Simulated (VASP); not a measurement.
# SrGaSn (P6_3/mmc) in VASP: further runs

SrGaSn is run at these levels: r2SCAN; tasks: single point.

All numbers are computed with VASP 6.6.1; they aren't measurements. Logs are shortened: lines on timing, memory, paths and dates and some standing lists are left out, and cuts for length are marked.

### 1 The cell of the first run

It takes space group P6_3/mmc (No. 194, hexagonal). Conventional cell: a = 4.588 Å, b = 4.588 Å, c = 19.115 Å, α = 90.00°, β = 90.00°, γ = 120.00°. Within 4.5 Å of Sr (site symmetry -3m) lie 6 Sn at 3.46 Å and 6 Ga at 4.04 Å. Sr (site symmetry -6m2) has 6 Ga at 3.16 Å and 6 Sn at 3.68 Å within 4.2 Å. Ga (site symmetry 3m) has 3 Sn at 2.78 Å and 3 Sr at 3.16 Å and 1 Ga at 3.45 Å within 3.7 Å. Within 3.7 Å of Sn (site symmetry 3m) lie 3 Ga at 2.78 Å and 6 Sr at 3.46 to 3.68 Å.

### 2 Single point, r2SCAN

Contents of POSCAR:

```
SrGaSn
1.0
    4.5880594778      0.0000000000      0.0000000000
   -2.2940297389      3.9733760619      0.0000000000
    0.0000000000      0.0000000000     19.1151054200
Sr Ga Sn
4 4 4
Direct
    0.0000000000      0.0000000000      0.0000000000
    0.0000000000      0.0000000000      0.5000000000
    0.0000000000      0.0000000000      0.2500000000
    0.0000000000      0.0000000000      0.7500000000
    0.3333333333      0.6666666667      0.1597797875
    0.6666666667      0.3333333333      0.6597797875
    0.3333333333      0.6666666667      0.3402202125
    0.6666666667      0.3333333333      0.8402202125
    0.3333333333      0.6666666667      0.6164719785
    0.6666666667      0.3333333333      0.1164719785
    0.3333333333      0.6666666667      0.8835280215
    0.6666666667      0.3333333333      0.3835280215
```

Contents of INCAR.step1:

```
PREC = Accurate
ENCUT = 550
ISMEAR = -1
SIGMA = 0.1
LREAL = False
LASPH = True
NELM = 120
NBANDS = 86
GGA = PE
ALGO = Normal
EDIFF = 1E-5
LWAVE = True
LCHARG = False
GGA_COMPAT = False
KPAR = 4
```

Contents of INCAR.step2:

```
PREC = Accurate
ENCUT = 550
EDIFF = 1E-6
ISMEAR = -1
SIGMA = 0.1
LREAL = False
LASPH = True
NELM = 120
ALGO = Normal
ISIF = 2
LWAVE = False
LCHARG = True
METAGGA = R2SCAN
LMIXTAU = True
LVHAR = True
NBANDS = 86
ISTART = 1
GGA_COMPAT = False
KPAR = 4
```

Contents of KPOINTS:

```
Automatic mesh
0
Gamma
  9 9 2
```

Potentials or basis: VASP PAW PBE potentials, release 64 (Sr_sv, Ga_d, Sn_d).

Command:

```console
$ cat potpaw_PBE.64/Sr_sv/POTCAR potpaw_PBE.64/Ga_d/POTCAR potpaw_PBE.64/Sn_d/POTCAR > POTCAR
$ cp INCAR.step1 INCAR
$ mpirun -np 4 vasp_std > vasp.out
$ cp INCAR.step2 INCAR
$ mpirun -np 4 vasp_std > vasp.out
```

OUTCAR:

```text
PREC = Accurate
   ENCUT = 550
   EDIFF = 1E-6
   ISMEAR = -1
   LREAL = False
   LASPH = True
   NELM = 120
   ISIF = 2
   METAGGA = R2SCAN
   ISTART = 1

 ion  position               nearest neighbor table
   1  0.000  0.000  0.000-  10 3.46  11 3.46  10 3.46  11 3.46  10 3.46  11 3.46   3 4.78   4 4.78

   2  0.000  0.000  0.500-   9 3.46  12 3.46  12 3.46   9 3.46  12 3.46   9 3.46   3 4.78   4 4.78

   3  0.000  0.000  0.250-   5 3.16   7 3.16   5 3.16   7 3.16   5 3.16   7 3.16  10 3.68  12 3.68
                            10 3.68  12 3.68  10 3.68  12 3.68   1 4.78   2 4.78
   4  0.000  0.000  0.750-   6 3.16   8 3.16   6 3.16   8 3.16   6 3.16   8 3.16   9 3.68  11 3.68
                             9 3.68  11 3.68   9 3.68  11 3.68   1 4.78   2 4.78
   5  0.333  0.667  0.160-  10 2.78  10 2.78  10 2.78   3 3.16   3 3.16   3 3.16
   6  0.667  0.333  0.660-   9 2.78   9 2.78   9 2.78   4 3.16   4 3.16   4 3.16
   7  0.333  0.667  0.340-  12 2.78  12 2.78  12 2.78   3 3.16   3 3.16   3 3.16
   8  0.667  0.333  0.840-  11 2.78  11 2.78  11 2.78   4 3.16   4 3.16   4 3.16
   9  0.333  0.667  0.616-   6 2.78   6 2.78   6 2.78   2 3.46   2 3.46   2 3.46   4 3.68   4 3.68
                             4 3.68
  10  0.667  0.333  0.116-   5 2.78   5 2.78   5 2.78   1 3.46   1 3.46   1 3.46   3 3.68   3 3.68
                             3 3.68
  11  0.333  0.667  0.884-   8 2.78   8 2.78   8 2.78   1 3.46   1 3.46   1 3.46   4 3.68   4 3.68
                             4 3.68
  12  0.667  0.333  0.384-   7 2.78   7 2.78   7 2.78   2 3.46   2 3.46   2 3.46   3 3.68   3 3.68
                             3 3.68

  LATTYP: Found a hexagonal cell.
 ALAT       =     4.5880594778
 C/A-ratio  =     4.1662723669

  Lattice vectors:

 A1 = (   4.5880594778,   0.0000000000,   0.0000000000)
 A2 = (  -2.2940297389,   3.9733760619,   0.0000000000)
 A3 = (   0.0000000000,   0.0000000000,  19.1151054200)

Analysis of symmetry for initial positions (statically):
=====================================================================
 Subroutine PRICEL returns:
 Original cell was already a primitive cell.

 Routine SETGRP: Setting up the symmetry group for a
 hexagonal supercell.

 Subroutine GETGRP returns: Found 24 space group operations
 (whereof 12 operations were pure point group operations)
 out of a pool of 24 trial point group operations.

The static configuration has the point symmetry D_3d.
 The point group associated with its full space group is D_6h.

Analysis of symmetry for dynamics (positions and initial velocities):
=====================================================================
 Subroutine PRICEL returns:
 Original cell was already a primitive cell.

 Routine SETGRP: Setting up the symmetry group for a
 hexagonal supercell.

 Subroutine GETGRP returns: Found 24 space group operations
 (whereof 12 operations were pure point group operations)
 out of a pool of 24 trial point group operations.

The dynamic configuration has the point symmetry D_3d.
 The point group associated with its full space group is D_6h.

 Subroutine INISYM returns: Found 24 space group operations
 (whereof 12 operations are pure point group operations),
 and found     1 'primitive' translations

----------------------------------------------------------------------------------------

                                     Primitive cell

  volume of cell :     348.4700

  direct lattice vectors                    reciprocal lattice vectors
     4.588059478  0.000000000  0.000000000     0.217957070  0.125837573  0.000000000
    -2.294029739  3.973376062  0.000000000     0.000000000  0.251675146  0.000000000
     0.000000000  0.000000000 19.115105420     0.000000000  0.000000000  0.052314647

  length of vectors
     4.588059478  4.588059478 19.115105420     0.251675146  0.251675146  0.052314647

  position of ions in fractional coordinates (direct lattice)
     0.000000000  0.000000000  0.000000000
     0.000000000  0.000000000  0.500000000
     0.000000000  0.000000000  0.250000000
     0.000000000  0.000000000  0.750000000
     0.333333333  0.666666667  0.159779787
     0.666666667  0.333333333  0.659779787
     0.333333333  0.666666667  0.340220213
     0.666666667  0.333333333  0.840220213
     0.333333333  0.666666667  0.616471979
     0.666666667  0.333333333  0.116471979
     0.333333333  0.666666667  0.883528021
[... 25 lines left out ...]
 Generating k-lattice:

  Cartesian coordinates                     Fractional coordinates (reciprocal lattice)
     0.024217452  0.013981953  0.000000000     0.111111111  0.000000000  0.000000000
     0.000000000  0.027963905  0.000000000     0.000000000  0.111111111  0.000000000
     0.000000000  0.000000000  0.026157324     0.000000000  0.000000000  0.500000000

  Length of vectors
     0.027963905  0.027963905  0.026157324

  Shift w.r.t. Gamma in fractional coordinates (k-lattice)
     0.000000000  0.000000000  0.000000000

 Subroutine IBZKPT returns following result:
 ===========================================

 Found     24 irreducible k-points:

 Following reciprocal coordinates:
            Coordinates               Weight
  0.000000  0.000000  0.000000      1.000000
  0.111111  0.000000  0.000000      6.000000
  0.222222 -0.000000  0.000000      6.000000
  0.333333  0.000000  0.000000      6.000000
  0.444444 -0.000000  0.000000      6.000000
  0.111111  0.111111  0.000000      6.000000
[... 16 lines left out ...]
  0.333333  0.222222  0.500000     12.000000
  0.333333  0.333333  0.500000      2.000000
   k-points           NKPTS =     24   k-points in BZ     NKDIM =     24   number of bands    NBANDS=     86
   number of dos      NEDOS =    301   number of ions     NIONS =     12
   total plane-waves  NPLWV = 194400
   dimension x,y,z NGX =    36 NGY =   36 NGZ =  150
   dimension x,y,z NGXF=    72 NGYF=   72 NGZF=  300
   ions per type =               4   4   4
   NGX,Y,Z   is equivalent  to a cutoff of  13.04, 13.04, 13.05 a.u.
   NGXF,Y,Z  is equivalent  to a cutoff of  26.09, 26.09, 26.09 a.u.
 SYSTEM =  unknown system
   PREC   = accura    normal or accurate (medium, high low for compatibility)
   ISTART =      1    job   : 0-new  1-cont  2-samecut
   ICHARG =      0    charge: 1-file 2-atom 10-const
   ISPIN  =      1    spin polarized calculation?
   LNONCOLLINEAR =      F non collinear calculations
   LSORBIT =      F    spin-orbit coupling
   LASPH  =      T    aspherical Exc in radial PAW
   ENCUT  =  550.0 eV  40.42 Ry    6.36 a.u.   8.77  8.77 36.55*2*pi/ulx,y,z
   NELM   =    120;   NELMIN=  2; NELMDL=  0     # of ELM steps
   EDIFF  = 0.1E-05   stopping-criterion for ELM
   LREAL  =      F    real-space projection
   EDIFFG = 0.1E-04   stopping-criterion for IOM
   NSW    =      0    number of steps for IOM
   IBRION =     -1    ionic relax: 0-MD 1-quasi-New 2-CG
   NFREE  =      0    steps in history (QN), initial steepest desc. (CG)
   ISIF   =      2    stress and relaxation
   ISYM   =      2    0-nonsym 1-usesym 2-fastsym
   POTIM  = 0.5000    time-step for ionic-motion
   TEBEG  =    0.0;   TEEND  =   0.0 temperature during run
   PSTRESS=    0.0 pullay stress
   NELECT =     148.0000    total number of electrons
   NUPDOWN=      -1.0000    fix difference up-down
   EMIN   =  10.00;   EMAX   =-10.00  energy-range for DOS
   EFERMI =   0.00;   METHOD = LEGACY
   ISMEAR =    -1;   SIGMA  =   0.10  broadening in eV -4-tet -1-fermi 0-gaus
   EFERMI_NEDOS =   21; number of points for ismear=-14 and -15
   IALGO  =     38    algorithm
   IMIX   =      4    mixing-type and parameters
     AMIX     =   0.40;   BMIX     =  1.00
     AMIX_MAG =   1.60;   BMIX_MAG =  1.00
  volume/ion in A,a.u.               =      29.04       195.97
  Fermi-wavevector in a.u.,A,eV,Ry     =   1.230572  2.325443 20.603395  1.514307
  Thomas-Fermi vector in A             =   2.365415
   LORBIT       =      0    0 simple, 1 ext, 2 COOP (PROOUT), +10 PAW based schemes
   METAGGA = R2SCAN    functional components
   LHFCALC =     F    Hartree Fock is set to
   AEXX    =    0.0000 exact exchange contribution
   IVDW    =     0    specifies the selected vdW correction
   LEPSILON=     F    determine dielectric tensor
   LRPA    =     F    only Hartree local field effects (RPA)
 non-spin polarized calculation
  energy-cutoff  :      550.00
  volume of cell :      348.47
 maximum number of plane-waves:     10243
 NGX is ok and might be reduce to    36
   NGX = 17   NGY = 17   NGZ = 73

 number of electron     147.9999976 magnetization

 Free energy of the ion-electron system (eV)
  ---------------------------------------------------
  ext. energy  EPLUGINS =         0.00000000
  ---------------------------------------------------
  free energy    TOTEN  =      -212.82458763 eV

  energy without entropy =     -212.74617625  energy(sigma->0) =     -212.78538194

 E-fermi :   4.8048     XC(G=0): -10.0787

 val. band max:        4.7886599358   @ k =   0.0000   0.0000   0.0000
 cond. band min:       4.8125866964   @ k =   0.1111   0.1111   0.0000
 fundamental gap:      0.0239267606
 Fermi energy:         4.8047501279

 k-point     1 :       0.0000    0.0000    0.0000
  band No.  band energies     occupation
      1     -32.8337      2.00000
      2     -32.8337      2.00000
      3     -32.2329      2.00000
      4     -32.2329      2.00000
      5     -17.1121      2.00000
      6     -17.1121      2.00000
[... 2125 lines left out ...]
     85       8.5138      0.00000
     86       8.5331      0.00000

------------------------ aborting loop because EDIFF is reached ----------------------------------------

  FORCE on cell =-STRESS in cart. coord.  units (eV):
  Direction    XX          YY          ZZ          XY          YZ          ZX
  --------------------------------------------------------------------------------------
  -------------------------------------------------------------------------------------
  Total       -1.9601381     -1.9601381     -1.3637709      0.0000000      0.0000000      0.0000000
  in kB       -9.0122213     -9.0122213     -6.2702749      0.0000000      0.0000000      0.0000000
  external PRESSURE =      -8.0982391 kB  Pullay stress =       0.0000000 kB

 VOLUME and BASIS-vectors are now :
 -----------------------------------------------------------------------------
  energy-cutoff  :      550.00
  volume of cell :      348.47
      direct lattice vectors                 reciprocal lattice vectors
     4.588059478  0.000000000  0.000000000     0.217957070  0.125837573  0.000000000
    -2.294029739  3.973376062  0.000000000     0.000000000  0.251675146  0.000000000
     0.000000000  0.000000000 19.115105420     0.000000000  0.000000000  0.052314647

 POSITION                                       TOTAL-FORCE (eV/Angst)
 -----------------------------------------------------------------------------------
      0.00000      0.00000      0.00000        -0.000000     -0.000000     -0.000000
      0.00000      0.00000      9.55755        -0.000000     -0.000000     -0.000000
      0.00000      0.00000      4.77878        -0.000000     -0.000000     -0.000000
      0.00000      0.00000     14.33633        -0.000000     -0.000000     -0.000000
     -0.00000      2.64892      3.05421         0.000000     -0.000000     -0.011748
      2.29403      1.32446     12.61176         0.000000      0.000000     -0.011748
     -0.00000      2.64892      6.50335        -0.000000     -0.000000      0.011748
      2.29403      1.32446     16.06090        -0.000000      0.000000      0.011748
     -0.00000      2.64892     11.78393        -0.000000     -0.000000     -0.004999
      2.29403      1.32446      2.22637         0.000000      0.000000     -0.004999
     -0.00000      2.64892     16.88873        -0.000000     -0.000000      0.004999
      2.29403      1.32446      7.33118         0.000000      0.000000      0.004999
 -----------------------------------------------------------------------------------
    total drift:                                0.000000      0.000000      0.000000

  FREE ENERGIE OF THE ION-ELECTRON SYSTEM (eV)
  ---------------------------------------------------
  free  energy   TOTEN  =      -212.8245876346 eV

  energy  without entropy=     -212.7461762516  energy(sigma->0) =     -212.78538194
```

It took 15 min on 4 MPI ranks of AMD EPYC 9R45 (Zen 5), shared host; peak memory 0.92 GiB.

What came out:

| Item | Value |
| --- | --- |
| Free energy | -212.8246 eV |
| Pressure | -0.8 GPa |
| Largest force | 0.012 eV/Å |
| Band gap on the k mesh | zero (band 74 reaches 5.22 eV, above the bottom of band 75 at 4.57 eV) |

Forces in eV/Å, atoms in the order of the input:
```
Sr   0.000  0.000  0.000
Sr   0.000  0.000  0.000
Sr   0.000  0.000  0.000
Sr   0.000  0.000  0.000
Ga   0.000  0.000 -0.012
Ga   0.000  0.000 -0.012
Ga   0.000  0.000  0.012
Ga   0.000  0.000  0.012
Sn   0.000  0.000 -0.005
Sn   0.000  0.000 -0.005
Sn   0.000  0.000  0.005
Sn   0.000  0.000  0.005
```

Caveat: the PAW data sets were made with another functional, which shifts forces and pressure a little; spin-orbit coupling is left out, which moves the levels of the heavy elements.

[end of part 1 of 2]
